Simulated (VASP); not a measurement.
# TiAs (P6_3/mmc) in VASP: notebook, part 4 of 4

VASP 6.6.1. Earlier steps stand in the parts before.

### Step 5. Single point, PBE

Contents of INCAR:

```
SYSTEM = TiAs
  ALGO = Normal
  EDIFF = 1E-7
  ENCUT = 450
  GGA = PE
  ISIF = 2
  ISMEAR = 0
  LASPH = .TRUE.
  LCHARG = .TRUE.
  LELF = .TRUE.
  LREAL = .FALSE.
  LVHAR = .TRUE.
  LWAVE = .FALSE.
  NBANDS = 25
  NELM = 100
  PREC = Accurate
  SIGMA = 0.02
```

Contents of KPOINTS:

```
k-points
0
G
  4 4 2
  0 0 0
```

Contents of POSCAR:

```
TiAs
1.0
    3.6801875022      0.0000000000      0.0000000000
   -1.8400937511      3.1871358676      0.0000000000
    0.0000000000      0.0000000000      6.0236670400
As Ti
2 2
Direct
    0.3333333333      0.6666666667      0.2500000000
    0.6666666667      0.3333333333      0.7500000000
    0.0000000000      0.0000000000      0.0000000000
    0.0000000000      0.0000000000      0.5000000000
```

Potentials or basis: VASP PAW PBE potentials, release 64 (As_GW, Ti_sv_GW).

Started as:

```bash
> cat potpaw_PBE.64/As_GW/POTCAR potpaw_PBE.64/Ti_sv_GW/POTCAR > POTCAR
> mpirun -np 1 vasp_std > vasp.out
```

OUTCAR:

```text
SYSTEM = TiAs
   EDIFF = 1E-7
   ENCUT = 450
   GGA = PE
   ISIF = 2
   ISMEAR = 0
   LASPH = .TRUE.
   LREAL = .FALSE.
   NELM = 100
   PREC = Accurate

 ion  position               nearest neighbor table
   1  0.333  0.667  0.250-   3 2.60   4 2.60   3 2.60   4 2.60   3 2.60   4 2.60
   2  0.667  0.333  0.750-   3 2.60   4 2.60   3 2.60   4 2.60   3 2.60   4 2.60
   3  0.000  0.000  0.000-   1 2.60   2 2.60   2 2.60   1 2.60   2 2.60   1 2.60
   4  0.000  0.000  0.500-   1 2.60   2 2.60   2 2.60   1 2.60   2 2.60   1 2.60

  LATTYP: Found a hexagonal cell.
 ALAT       =     3.6801875022
 C/A-ratio  =     1.6367826466

  Lattice vectors:

 A1 = (   3.6801875022,   0.0000000000,   0.0000000000)
 A2 = (  -1.8400937511,   3.1871358676,   0.0000000000)
 A3 = (   0.0000000000,   0.0000000000,   6.0236670400)

Analysis of symmetry for initial positions (statically):
=====================================================================
 Subroutine PRICEL returns:
 Original cell was already a primitive cell.

 Routine SETGRP: Setting up the symmetry group for a
 hexagonal supercell.

 Subroutine GETGRP returns: Found 24 space group operations
 (whereof 12 operations were pure point group operations)
 out of a pool of 24 trial point group operations.

The static configuration has the point symmetry D_3d.
 The point group associated with its full space group is D_6h.

Analysis of symmetry for dynamics (positions and initial velocities):
=====================================================================
 Subroutine PRICEL returns:
 Original cell was already a primitive cell.

 Routine SETGRP: Setting up the symmetry group for a
 hexagonal supercell.

 Subroutine GETGRP returns: Found 24 space group operations
 (whereof 12 operations were pure point group operations)
 out of a pool of 24 trial point group operations.

The dynamic configuration has the point symmetry D_3d.
 The point group associated with its full space group is D_6h.

 Subroutine INISYM returns: Found 24 space group operations
 (whereof 12 operations are pure point group operations),
 and found     1 'primitive' translations

----------------------------------------------------------------------------------------

                                     Primitive cell

  volume of cell :      70.6531

  direct lattice vectors                    reciprocal lattice vectors
     3.680187502  0.000000000  0.000000000     0.271725286  0.156880667  0.000000000
    -1.840093751  3.187135868  0.000000000     0.000000000  0.313761334  0.000000000
     0.000000000  0.000000000  6.023667040     0.000000000  0.000000000  0.166011832

  length of vectors
     3.680187502  3.680187502  6.023667040     0.313761334  0.313761334  0.166011832

  position of ions in fractional coordinates (direct lattice)
     0.333333333  0.666666667  0.250000000
     0.666666667  0.333333333  0.750000000
     0.000000000  0.000000000  0.000000000
     0.000000000  0.000000000  0.500000000

  ion indices of the primitive-cell ions
   primitive index   ion index
                 1           1
                 2           2
                 3           3
                 4           4
[... 21 lines left out ...]

 Subroutine IBZKPT returns following result:
 ===========================================

 Found      8 irreducible k-points:

 Following reciprocal coordinates:
            Coordinates               Weight
  0.000000  0.000000  0.000000      1.000000
  0.250000  0.000000  0.000000      6.000000
  0.500000  0.000000  0.000000      3.000000
  0.250000  0.250000  0.000000      6.000000
  0.000000  0.000000  0.500000      1.000000
  0.250000  0.000000  0.500000      6.000000
  0.500000  0.000000  0.500000      3.000000
  0.250000  0.250000  0.500000      6.000000
   k-points           NKPTS =      8   k-points in BZ     NKDIM =      8   number of bands    NBANDS=     25
   number of dos      NEDOS =    301   number of ions     NIONS =      4
   total plane-waves  NPLWV =  32928
   dimension x,y,z NGX =    28 NGY =   28 NGZ =   42
   dimension x,y,z NGXF=    56 NGYF=   56 NGZF=   84
   ions per type =               2   2
   NGX,Y,Z   is equivalent  to a cutoff of  12.65, 12.65, 11.59 a.u.
   NGXF,Y,Z  is equivalent  to a cutoff of  25.30, 25.30, 23.18 a.u.
 SYSTEM =  TiAs
   PREC   = accura    normal or accurate (medium, high low for compatibility)
   ISTART =      0    job   : 0-new  1-cont  2-samecut
   ICHARG =      2    charge: 1-file 2-atom 10-const
   ISPIN  =      1    spin polarized calculation?
   LNONCOLLINEAR =      F non collinear calculations
   LSORBIT =      F    spin-orbit coupling
   LASPH  =      T    aspherical Exc in radial PAW
   ENCUT  =  450.0 eV  33.07 Ry    5.75 a.u.   6.37  6.37 10.42*2*pi/ulx,y,z
   NELM   =    100;   NELMIN=  2; NELMDL= -5     # of ELM steps
   EDIFF  = 0.1E-06   stopping-criterion for ELM
   LREAL  =      F    real-space projection
   EDIFFG = 0.1E-05   stopping-criterion for IOM
   NSW    =      0    number of steps for IOM
   IBRION =     -1    ionic relax: 0-MD 1-quasi-New 2-CG
   NFREE  =      0    steps in history (QN), initial steepest desc. (CG)
   ISIF   =      2    stress and relaxation
   ISYM   =      2    0-nonsym 1-usesym 2-fastsym
   POTIM  = 0.5000    time-step for ionic-motion
   TEBEG  =    0.0;   TEEND  =   0.0 temperature during run
   PSTRESS=    0.0 pullay stress
   NELECT =      34.0000    total number of electrons
   NUPDOWN=      -1.0000    fix difference up-down
   EMIN   =  10.00;   EMAX   =-10.00  energy-range for DOS
   EFERMI =   0.00;   METHOD = LEGACY
   ISMEAR =     0;   SIGMA  =   0.02  broadening in eV -4-tet -1-fermi 0-gaus
   EFERMI_NEDOS =   21; number of points for ismear=-14 and -15
   IALGO  =     38    algorithm
   IMIX   =      4    mixing-type and parameters
     AMIX     =   0.40;   BMIX     =  1.00
     AMIX_MAG =   1.60;   BMIX_MAG =  1.00
  volume/ion in A,a.u.               =      17.66       119.20
  Fermi-wavevector in a.u.,A,eV,Ry     =   1.282894  2.424317 22.392686  1.645816
  Thomas-Fermi vector in A             =   2.415178
   LORBIT       =      0    0 simple, 1 ext, 2 COOP (PROOUT), +10 PAW based schemes
   GGA     = PE    functional components
   LHFCALC =     F    Hartree Fock is set to
   AEXX    =    0.0000 exact exchange contribution
   IVDW    =     0    specifies the selected vdW correction
   LEPSILON=     F    determine dielectric tensor
   LRPA    =     F    only Hartree local field effects (RPA)
 non-spin polarized calculation
 Gauss-broadening in eV      SIGMA  =   0.02
  energy-cutoff  :      450.00
  volume of cell :       70.65
 maximum number of plane-waves:      1558
 NGX is ok and might be reduce to    28
   NGX = 13   NGY = 13   NGZ = 21

 number of electron      34.0000006 magnetization

 Free energy of the ion-electron system (eV)
  ---------------------------------------------------
  ext. energy  EPLUGINS =         0.00000000
  ---------------------------------------------------
  free energy    TOTEN  =       -33.02845894 eV

  energy without entropy =      -33.02676856  energy(sigma->0) =      -33.02761375

 E-fermi :   7.4609     XC(G=0): -11.1026

 val. band max:        7.4409640670   @ k =   0.2500   0.0000   0.5000
 cond. band min:       7.5631156968   @ k =   0.0000   0.0000   0.0000
 fundamental gap:      0.1221516298
 Fermi energy:         7.4609422776

 k-point     1 :       0.0000    0.0000    0.0000
  band No.  band energies     occupation
      1     -49.6962      2.00000
      2     -49.6685      2.00000
      3     -26.0222      2.00000
      4     -26.0222      2.00000
      5     -25.9918      2.00000
      6     -25.9918      2.00000
[... 213 lines left out ...]
     24       9.9299      0.00000
     25      11.9068      0.00000

------------------------ aborting loop because EDIFF is reached ----------------------------------------

  FORCE on cell =-STRESS in cart. coord.  units (eV):
  Direction    XX          YY          ZZ          XY          YZ          ZX
  --------------------------------------------------------------------------------------
  -------------------------------------------------------------------------------------
  Total        0.0668515      0.0668515      1.2240599      0.0000000      0.0000000      0.0000000
  in kB        1.5159685      1.5159685     27.7575919      0.0000000      0.0000000      0.0000000
  external PRESSURE =      10.2631763 kB  Pullay stress =       0.0000000 kB

 VOLUME and BASIS-vectors are now :
 -----------------------------------------------------------------------------
  energy-cutoff  :      450.00
  volume of cell :       70.65
      direct lattice vectors                 reciprocal lattice vectors
     3.680187502  0.000000000  0.000000000     0.271725286  0.156880667  0.000000000
    -1.840093751  3.187135868  0.000000000     0.000000000  0.313761334  0.000000000
     0.000000000  0.000000000  6.023667040     0.000000000  0.000000000  0.166011832

 POSITION                                       TOTAL-FORCE (eV/Angst)
 -----------------------------------------------------------------------------------
     -0.00000      2.12476      1.50592         0.000000      0.000000      0.000000
      1.84009      1.06238      4.51775         0.000000     -0.000000      0.000000
      0.00000      0.00000      0.00000         0.000000      0.000000      0.000000
      0.00000      0.00000      3.01183        -0.000000      0.000000      0.000000
 -----------------------------------------------------------------------------------
    total drift:                                0.000000     -0.000000      0.000000

  FREE ENERGIE OF THE ION-ELECTRON SYSTEM (eV)
  ---------------------------------------------------
  free  energy   TOTEN  =       -33.0284589368 eV

  energy  without entropy=      -33.0267685587  energy(sigma->0) =      -33.02761375
```

OSZICAR:

```text
N       E                     dE             d eps       ncg     rms          rms(c)
DAV:   1     0.395069078558E+03    0.39507E+03   -0.15153E+04   472   0.127E+03
DAV:   2     0.484069249495E+01   -0.39023E+03   -0.37158E+03   680   0.747E+02
DAV:   3    -0.398082374725E+02   -0.44649E+02   -0.43734E+02   700   0.224E+02
DAV:   4    -0.413831528086E+02   -0.15749E+01   -0.14877E+01   680   0.401E+01
DAV:   5    -0.414695340101E+02   -0.86381E-01   -0.85857E-01   696   0.125E+01    0.142E+01
DAV:   6    -0.331930191878E+02    0.82765E+01   -0.40842E+01   672   0.714E+01    0.534E+00
DAV:   7    -0.330738820489E+02    0.11914E+00   -0.43109E+00   734   0.369E+01    0.211E+00
DAV:   8    -0.330460950835E+02    0.27787E-01   -0.36868E-01   736   0.653E+00    0.814E-01
DAV:   9    -0.330284898130E+02    0.17605E-01   -0.89931E-02   736   0.467E+00    0.174E-01
DAV:  10    -0.330284469698E+02    0.42843E-04   -0.52197E-03   672   0.771E-01    0.429E-02
DAV:  11    -0.330284979876E+02   -0.51018E-04   -0.80379E-04   712   0.293E-01    0.350E-02
DAV:  12    -0.330284671987E+02    0.30789E-04   -0.30003E-04   624   0.238E-01    0.190E-02
DAV:  13    -0.330284588340E+02    0.83647E-05   -0.59548E-05   704   0.131E-01    0.291E-03
DAV:  14    -0.330284592211E+02   -0.38711E-06   -0.31160E-06   528   0.136E-02    0.283E-03
DAV:  15    -0.330284588877E+02    0.33344E-06   -0.13298E-06   656   0.170E-02    0.536E-04
DAV:  16    -0.330284589368E+02   -0.49071E-07   -0.43202E-08   328   0.507E-03
   1 F= -.33028459E+02 E0= -.33027614E+02  d E =-.169038E-02
```

stdout:

```text
POSCAR found type information on POSCAR AsTi
 POSCAR found :  2 types and       4 ions
 scaLAPACK will be used
 LDA part: xc-table for (Slater+PW92), standard interpolation
 POSCAR, INCAR and KPOINTS ok, starting setup
 FFT: planning ... GRIDC
 FFT: planning ... GRID_SOFT
 FFT: planning ... GRID
 WAVECAR not read
 entering main loop
```

It took 15 s on 1 thread of Intel Xeon 6975P-C (Granite Rapids), shared host; peak memory 0.18 GiB.

Results:

```yaml
Free_energy: -33.0285 eV
Pressure: 1.0 GPa
Band_gap_on_the_k_mesh: none (metal or under the smearing width)
```

Caveat: the k mesh is coarse (spacing up to 0.52 Å⁻¹), so the values aren't converged; the cutoff is under 1.25 times the usual one of these potentials, so pressure, stress and relaxed cells hold a basis-set (Pulay) error.

### Step 6. Summary

| task | level | potentials or basis | cell | k mesh | cutoff (eV) | smearing | ladder | mesh quality | gap on the mesh (eV) | pressure (GPa) | relaxed volume (Å³/atom) |
| --- | --- | --- | --- | --- | --- | --- | --- | --- | --- | --- | --- |
| single point | PBE | VASP PAW PBE potentials, release 64 (As, Ti_sv) | as given | 8 × 8 × 5 | 520 | gaussian 0.014 eV | - | not flagged | none | 1.3 | - |
| relaxation of cell and atoms | PBEsol | VASP PAW PBE potentials, release 64 (As, Ti_sv) | relaxed | 8 × 8 × 4 | 600 | fermi-dirac 0.05 eV | gaps | not flagged | none | 0.0 | 17.11 |
| relaxation of cell and atoms | LDA | VASP PAW LDA potentials, release 64 (As, Ti_sv) | relaxed | 8 × 8 × 4 | 600 | fermi-dirac 0.05 eV | gaps | not flagged | none | 0.0 | 16.69 |
| single point | PBE | VASP PAW PBE potentials, release 64 (As_GW, Ti_sv_GW) | as given | 4 × 4 × 2 | 450 | gaussian 0.02 eV | - | coarse | none | 1.0 | - |

Alike in all rows: no spin polarisation.

Caveats: some runs use coarse meshes; the PAW data sets were made with another functional, which shifts forces and pressure a little (some runs); the cutoff is under 1.25 times the usual one of these potentials, so pressure, stress and relaxed cells hold a basis-set (Pulay) error (some runs).

Absolute energies hang on the potentials; compare differences alone.
